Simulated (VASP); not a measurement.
## TePt: the relaxed cell at several levels

Which functional gives the lattice of TePt as experiment finds it, and is a dearer one worth its cost? The levels: LDA, PBEsol, r2SCAN, r2SCAN + rVV10, AM05, vdW-DF-cx, PBEsol + D3(BJ) and HSE06. The start is a cell from a database of measured crystal structures.

Calculated with VASP 6.6.1; LDA; plane waves and PAW (Te, Pt), in the first sound run; inputs show where later runs differ.

**Measured values to reproduce.**

For PtTe, ZrCl-type rhombohedral (flux-grown crystal, 200 K), “Electronic and topological properties of the van der Waals layered superconductor PtTe” (2022, arxiv:2203.06655) gives, by single crystal x-ray diffraction: lattice constant a (a, hexagonal setting) 3.9612 ± 0.0004 Å; lattice constant c (c, hexagonal setting) 19.815 ± 0.002 Å.

Most raw output is cut from this account.

The database entry behind the starting cell differs from later determinations by our own check (c about 0.8 % long), so it need not match the best structure at ambient conditions.

### Step 1. The structure

Before any relaxation, the start is as follows. Symmetry: R-3m, No. 166, trigonal system. Conventional cell: a = 3.963 Å, b = 3.963 Å, c = 19.983 Å, α = 90.00°, β = 90.00°, γ = 120.00°. Nearest to Te lie 3 Pt at 2.59 Å. Nearest to Pt lie 3 Te at 2.59 Å and 3 Pt at 2.72 Å. Farther neighbours and most contacts between anions are not listed.

As a file:

```cif
data_structure
_symmetry_space_group_name_H-M 'P 1'
_symmetry_Int_Tables_number 1
_cell_length_a 7.0431
_cell_length_b 7.0431
_cell_length_c 7.0431
_cell_angle_alpha 32.682
_cell_angle_beta 32.682
_cell_angle_gamma 32.682
_cell_volume 90.60
loop_
_atom_site_label
_atom_site_type_symbol
_atom_site_fract_x
_atom_site_fract_y
_atom_site_fract_z
_atom_site_occupancy
Te1 Te 0.59800 0.59800 0.59800 1
Te2 Te 0.40200 0.40200 0.40200 1
Pt3 Pt 0.87033 0.87033 0.87033 1
Pt4 Pt 0.12967 0.12967 0.12967 1
```

### Step 2. Relaxation with LDA

The start need not lie at this functional's minimum. ISIF = 3 frees volume, shape and positions, and EDIFFG sets the threshold on forces and stress at which the search stops. LDA, the lowest rung, knows the local density alone.

INCAR

```
SYSTEM = TePt
PREC = Accurate
ENCUT = 520
EDIFF = 1E-06
NELM = 100
ISMEAR = -1
SIGMA = 0.05
LREAL = .FALSE.
ALGO = Normal
GGA = CA
NBANDS = 22
LASPH = .TRUE.
LORBIT = 11
LWAVE = .FALSE.
LCHARG = .FALSE.
KPAR = 4
IBRION = 2
NSW = 60
ISIF = 3
EDIFFG = -0.01
```

POSCAR

```
TePt
1.0
    1.9815661262      1.1440577364      6.6610334788
   -1.9815661262      1.1440577364      6.6610334788
    0.0000000000     -2.2881154728      6.6610334788
Te Pt
2 2
Direct
    0.5980000000      0.5980000000      0.5980000000
    0.4020000000      0.4020000000      0.4020000000
    0.8703333333      0.8703333333      0.8703333333
    0.1296666667      0.1296666667      0.1296666667
```

KPOINTS

```
Automatic mesh
0
Gamma
8 8 8
0 0 0
```

PAW data sets: Te and Pt (PBE family, release 64).

Started as:

```bash
mpirun -np 4 vasp_std
```

The job ended after 10 min (4 MPI ranks of AMD EPYC 7R43, shared host; peak memory 1.5 GiB; 42 min of CPU time).

The PAW data sets were made with PBE, though LDA sets exist; this is a small mismatch. The run keeps the 12 symmetry operations of its start, so it cannot find a distortion of lower symmetry.

Relaxation path:

```
step  energy less that of the first step (eV)  largest force (eV/Å)  pressure (GPa)  volume (Å³)
   1                                   0.0000                0.2119           -2.12        90.60
   2                                   0.0193                0.5281            4.22        86.73
   3                                  -0.0109                0.1888            0.10        89.12
   4                                  -0.0149                0.0951           -0.01        88.91
   5                                  -0.0154                0.0786           -0.06        88.81
   6                                  -0.0162                0.0621           -0.08        88.67
   7                                  -0.0174                0.0108           -0.11        88.26
   8                                  -0.0173                0.0432            0.40        87.94
   9                                  -0.0174                0.0190            0.10        88.13
  10                                  -0.0174                0.0149            0.06        88.16
  11                                  -0.0174                0.0135            0.04        88.18
  12                                  -0.0176                0.0055           -0.01        88.19
```

```
conventional cell, symmetrised  before   after  change
                         a (Å)   3.963   3.944  -0.5 %
                         b (Å)   3.963   3.944  -0.5 %
                         c (Å)  19.983  19.639  -1.7 %
              volume (Å³/atom)   22.65   22.05  -2.7 %
```

The atoms that moved most (Å, as changes of fractional coordinates times the final cell):

```
atom     dx     dy      dz  length
 Te2  0.000  0.000  -0.028   0.028
 Te1  0.000  0.000   0.028   0.028
 Pt4  0.000  0.000   0.005   0.005
 Pt3  0.000  0.000  -0.005   0.005
```

The relaxed structure:

```xyz
4
Lattice="1.9720 1.1385 6.5465 -1.9720 1.1385 6.5465 0.0000 -2.2770 6.5465" Properties=species:S:1:pos:R:3 pbc="T T T"
Te    0.0000    0.0000   11.7723
Te    0.0000    0.0000    7.8671
Pt    0.0000    0.0000   17.0876
Pt    0.0000    0.0000    2.5518
```

This step gave:

| Item | Value |
| --- | --- |
| electrons | 32 |
| bands | 22 |
| irreducible k-points | 65 |
| symmetry operations | 12 |
| free energy (TOTEN) | -24.09 eV |
| energy at zero smearing | -24.08 eV |
| Fermi energy | 8.548 eV |
| pressure | -0.01364 GPa |
| metallic | yes |
| SCF cycles over all ionic steps | 85 |

It ends with a largest force of 0.005 eV/Å and a pressure of -0.01 GPa. The volume lies -2.7 % from that of the database's start, which holds the thermal and zero-point expansion of its experiment. The conventional cell has a = 3.944 and c = 19.639 Å.

### Step 3. Relaxation with PBEsol

This step: PBEsol; plane waves and PAW (Te, Pt) (VASP 6.6.1).

PBEsol restores the gradient expansion of exchange and is tuned for the cells of solids.

INCAR: that of step 2 with these lines changed.

```diff
@@ -9,3 +9,3 @@
 ALGO = Normal
-GGA = CA
+GGA = PS
 NBANDS = 22
```

POSCAR is that of step 2.

KPOINTS is that of step 2.

Started as:

```bash
mpirun -np 4 vasp_std
```

Elapsed: 9.6 min, on 4 MPI ranks; peak memory 1.9 GiB.

The PAW data sets were made with PBE, which is usual practice but a small mismatch for other functionals.

The steps of the relaxation:

```
step  energy less that of the first step (eV)  largest force (eV/Å)  pressure (GPa)  volume (Å³)
   1                                   0.0000                0.1923           -0.49        90.60
   2                                  -0.0030                0.1181            0.59        89.71
   3                                  -0.0031                0.1123            0.45        89.84
   4                                  -0.0039                0.0935           -0.32        90.07
   5                                  -0.0043                0.0364           -0.04        89.98
   6                                  -0.0046                0.0252           -0.05        89.93
   7                                  -0.0049                0.0140           -0.12        89.77
   8                                  -0.0048                0.0424            0.32        89.42
   9                                  -0.0050                0.0235            0.06        89.65
  10                                  -0.0050                0.0219            0.03        89.67
  11                                  -0.0050                0.0077           -0.01        89.64
```

```
conventional cell, symmetrised  before   after  change
                         a (Å)   3.963   3.964  +0.0 %
                         b (Å)   3.963   3.964  +0.0 %
                         c (Å)  19.983  19.765  -1.1 %
              volume (Å³/atom)   22.65   22.41  -1.1 %
```

The atoms that moved most (Å, as changes of fractional coordinates times the final cell):

```
atom     dx     dy      dz  length
 Te2  0.000  0.000  -0.015   0.015
 Te1  0.000  0.000   0.015   0.015
 Pt4  0.000  0.000   0.009   0.009
 Pt3  0.000  0.000  -0.009   0.009
```

The relaxed structure:

```
Te Pt
1.0
     1.98187    1.14423    6.58827
    -1.98187    1.14423    6.58827
     0.00000   -2.28847    6.58827
Te Pt
2 2
Direct
  0.59875 0.59875 0.59875
  0.40125 0.40125 0.40125
  0.86990 0.86990 0.86990
  0.13010 0.13010 0.13010
```

This step gave:

| Quantity | Value |
| --- | --- |
| free energy (TOTEN) | -22.37 eV |
| energy at zero smearing | -22.36 eV |
| Fermi energy | 8.436 eV |
| pressure | -0.01408 GPa |
| SCF cycles over all ionic steps | 74 |

It ends at 22.41 Å³/atom, -1.1 % from the start, with -0.01 GPa left. The conventional cell has a = 3.964 and c = 19.765 Å.

### Step 4. Relaxation with r2SCAN

This step: r2SCAN; plane waves and PAW (Te, Pt) (VASP 6.6.1).

r2SCAN adds the kinetic-energy density, costs more than a GGA and is run with LASPH.

INCAR: that of step 3 with these lines changed.

```diff
@@ -9,5 +9,5 @@
 ALGO = Normal
-GGA = PS
+METAGGA = R2SCAN
+LASPH = .TRUE.
 NBANDS = 22
-LASPH = .TRUE.
 LORBIT = 11
```

POSCAR is that of step 3.

KPOINTS is that of step 3.

Started as:

```bash
mpirun -np 4 vasp_std
```

Run time: 31 min. Hardware: 4 MPI ranks.

The run was stopped at its time limit, by a STOPCAR file.

By then 5 ionic steps had been finished.

More ranks or a longer limit would be the way on, or going on from the last geometry.

### Step 5. Relaxation with r2SCAN + rVV10

This step: r2SCAN with rVV10; plane waves and PAW (Te, Pt) (VASP 6.6.1).

LUSE_VDW switches on a nonlocal correlation term for dispersion.

INCAR: that of step 4 with these lines changed.

```diff
@@ -10,2 +10,6 @@
 METAGGA = R2SCAN
+LUSE_VDW = .TRUE.
+IVDW_NL = 2
+BPARAM = 11.95
+CPARAM = 0.0093
 LASPH = .TRUE.
```

POSCAR is that of step 4.

KPOINTS is that of step 4.

Started as:

```bash
mpirun -np 4 vasp_std
```

It took 31 min on 4 MPI ranks.

The run was stopped at its time limit, by a STOPCAR file.

By then 3 ionic steps had been finished.

More ranks or a longer limit would be the way on, or going on from the last geometry.

### Step 6. Relaxation with AM05

This step: AM05; plane waves and PAW (Te, Pt) (VASP 6.6.1).

AM05 is built from the electron gas and the surface model, and does well on lattice constants.

INCAR: that of step 5 with these lines changed.

```diff
@@ -9,9 +9,5 @@
 ALGO = Normal
-METAGGA = R2SCAN
-LUSE_VDW = .TRUE.
-IVDW_NL = 2
-BPARAM = 11.95
-CPARAM = 0.0093
+GGA = AM
+NBANDS = 22
 LASPH = .TRUE.
-NBANDS = 22
 LORBIT = 11
```

POSCAR is that of step 5.

KPOINTS is that of step 5.

Started as:

```bash
mpirun -np 4 vasp_std
```

It took 9.1 min on 4 MPI ranks; peak memory 1.9 GiB.

The bonds form layers, held to each other by dispersion, which AM05 lacks, so the spacing between them is unreliable.

It ends at 22.49 Å³/atom, -0.7 % from the start, with -0.05 GPa left. The conventional cell has a = 3.965 and c = 19.818 Å.

### Step 7. Relaxation with vdW-DF-cx

This step: vdW-DF-cx; plane waves and PAW (Te, Pt) (VASP 6.6.1).

vdW-DF-cx takes its exchange from the same plasmon model as its correlation.

INCAR: that of step 6 with these lines changed.

```diff
@@ -9,5 +9,7 @@
 ALGO = Normal
-GGA = AM
+GGA = CX
+AGGAC = 0
+LUSE_VDW = .TRUE.
+LASPH = .TRUE.
 NBANDS = 22
-LASPH = .TRUE.
 LORBIT = 11
```

POSCAR is that of step 6.

KPOINTS is that of step 6.

Started as:

```bash
mpirun -np 4 vasp_std
```

It took 31 min on 4 MPI ranks.

The run was stopped at its time limit, by a STOPCAR file.

By then 8 ionic steps had been finished.

More ranks or a longer limit would be the way on, or going on from the last geometry.

### Step 8. Relaxation with PBEsol + D3(BJ)

This step: PBEsol with D3(BJ); plane waves and PAW (Te, Pt) (VASP 6.6.1).

A dispersion term adds the long-range attraction that semilocal functionals lack. D3 with Becke-Johnson damping keeps a finite attraction at short range.

INCAR: that of step 7 with these lines changed.

```diff
@@ -9,7 +9,6 @@
 ALGO = Normal
-GGA = CX
-AGGAC = 0
-LUSE_VDW = .TRUE.
+GGA = PS
+IVDW = 12
+NBANDS = 22
 LASPH = .TRUE.
-NBANDS = 22
 LORBIT = 11
```

POSCAR is that of step 7.

KPOINTS is that of step 7.

Started as:

```bash
mpirun -np 4 vasp_std
```

Run time: 15 min. Hardware: 4 MPI ranks; peak memory 2.1 GiB.

The run was stopped at its time limit, by a STOPCAR file.

By then 11 ionic steps had been finished.

More ranks or a longer limit would be the way on, or going on from the last geometry.

### Step 9. Starting orbitals for the hybrid

This step: LDA; plane waves and PAW (Te, Pt) (VASP 6.6.1).

A hybrid converges badly from random orbitals, so a cheap semilocal run writes a WAVECAR on the same mesh first.

INCAR

```
SYSTEM = TePt
PREC = Accurate
ENCUT = 520
EDIFF = 1E-05
NELM = 100
ISMEAR = -1
SIGMA = 0.05
LREAL = .FALSE.
ALGO = Normal
GGA = CA
NBANDS = 22
LASPH = .TRUE.
LORBIT = 11
LWAVE = .TRUE.
LCHARG = .FALSE.
KPAR = 4
```

POSCAR is that of step 8.

KPOINTS

```
Automatic mesh
0
Gamma
4 4 4
0 0 0
```

Started as:

```bash
mpirun -np 4 vasp_std
```

It took 30 s on 4 MPI ranks; peak memory 1.1 GiB; 1.9 min of CPU time.

The k-mesh is coarse for a metal.

Numbers from this step:

```yaml
scf_cycles: 12
irreducible_k_points: 13
free_energy_toten: -24.02 eV
energy_at_zero_smearing: -24.02 eV
fermi_energy: 8.158 eV
pressure: -1.856 GPa
```

Force by atom:

```
atom  x (eV/Å)  y (eV/Å)  z (eV/Å)   size
 Te1     0.000     0.000     0.234  0.234
 Te2     0.000     0.000    -0.234  0.234
 Pt3     0.000     0.000    -0.372  0.372
 Pt4     0.000     0.000     0.372  0.372
```

The run ends at a pressure of -1.86 GPa, with forces up to 0.37 eV/Å.

### Step 10. Relaxation with HSE06

This step: HSE06; plane waves and PAW (Te, Pt) (VASP 6.6.1).

HSE06 mixes in a quarter of exact exchange at short range, at far higher cost; in semiconductors this cures much of the gap error, while metals seldom gain.

INCAR

```
SYSTEM = TePt
PREC = Accurate
ENCUT = 520
EDIFF = 1E-06
NELM = 100
ISMEAR = -1
SIGMA = 0.05
LREAL = .FALSE.
ALGO = Normal
LHFCALC = .TRUE.
AEXX = 0.25
GGA = PE
HFSCREEN = 0.2
LASPH = .TRUE.
NBANDS = 22
PRECFOCK = Fast
LORBIT = 11
LWAVE = .FALSE.
LCHARG = .FALSE.
KPAR = 4
IBRION = 2
NSW = 60
ISIF = 3
EDIFFG = -0.01
```

POSCAR is that of step 9.

KPOINTS is that of step 9.

The WAVECAR or CHGCAR of an earlier step is read.

Started as:

```bash
mpirun -np 4 vasp_std
```

Run time: 30 min. Hardware: 4 MPI ranks.

The run was cut off at its time limit.

More ranks or a longer limit would be the way on.

### Step 11. The cells as a table

This step: relaxed cells at several levels; plane waves and PAW (VASP 6.6.1).

Derived from the runs above.

Lengths are those of the conventional cell; cost is the wall time of each run, as given at its step, times its ranks, without the set-up around it. Results by level, by row:

```
 level  volume (Å³/atom)  change from the start (%)  a (Å)  c (Å)  cost (core minutes)
   LDA             22.05                       -2.7  3.944  19.64                 41.8
PBEsol             22.41                       -1.1  3.964  19.77                 38.2
  AM05             22.49                       -0.7  3.965  19.82                 36.4
```

### Step 12. Outcome

```yaml
volume_lda: 22.05 Å³/atom
volume_pbesol: 22.41 Å³/atom
volume_am05: 22.49 Å³/atom
```

In words: For TePt the levels give volumes between 22.05 Å³/atom (LDA) and 22.49 Å³/atom (AM05), a spread of 2.0 %, while the cost of the finished runs spans a factor of 1.1. Within 1 % of experiment on every length: LDA, PBEsol and AM05. The nearest, AM05, is among the cheap ones. Thermal and zero-point expansion, often some tenths of a per cent in length, bear on this order: with the measured lengths lowered by an assumed 0.4 % the nearest becomes PBEsol. The costs hold the number of ionic steps as well as the price of the functional. The bonds form layers, so levels without dispersion can't be trusted for the spacing between them. Within 0.02 Å all end in space group R-3m; the runs can't lower the symmetry of the start. Spin-orbit coupling is left out. Not obtained: r2SCAN, because the run hit its time limit. Not obtained: r2SCAN + rVV10, because the run hit its time limit. Not obtained: vdW-DF-cx, because the run hit its time limit. Not obtained: PBEsol + D3(BJ), because the run hit its time limit. Not obtained: HSE06, because the run hit its time limit. Each is a single relaxation on the plane waves of the start cell, so larger changes of volume carry a basis-set error that was not tested here.

Calculation against experiment:

```
              quantity  measured              LDA           PBEsol             AM05
lattice constant a (Å)    3.9612   3.944 (-0.4 %)   3.964 (+0.1 %)   3.965 (+0.1 %)
lattice constant c (Å)    19.815  19.639 (-0.9 %)  19.765 (-0.3 %)  19.818 (+0.0 %)
```

Measured values from arxiv:2203.06655 (2022).

How well it matches: For the lattice constant a, of the levels listed nearest comes PBEsol (+0.1 %, good agreement) and farthest LDA (-0.4 %, good agreement). For the lattice constant c, of the levels listed nearest comes AM05 (+0.0 %, good agreement) and farthest LDA (-0.9 %, fair agreement). The grades are ours: good and fair within 0.7 and 1.5 % for the lattice constant a and 0.8 and 2 % for the lattice constant c. For lattice constants the calculation has a static lattice, without zero-point motion or thermal expansion (measured at up to 200 K).

[Lines on the potential files, build, host, timing and source positions are cut from VASP's logs without a mark.]

[Logs are printed without paths, hosts, clocks, repeated set-up lines and the standing remarks that a program may print on its own settings, such as how far it seeks lower states.]

[Hosts, paths, dates, database ids (printed as entryN), source tags and the programs' standing remarks are cut or masked in the printed files.]

[A measured line is paired with the nearest computed mode of its activity, which favours agreement.]

[In band tables of VASP the shares of atoms and orbitals are scaled to a sum of 1 inside the atoms' spheres.]
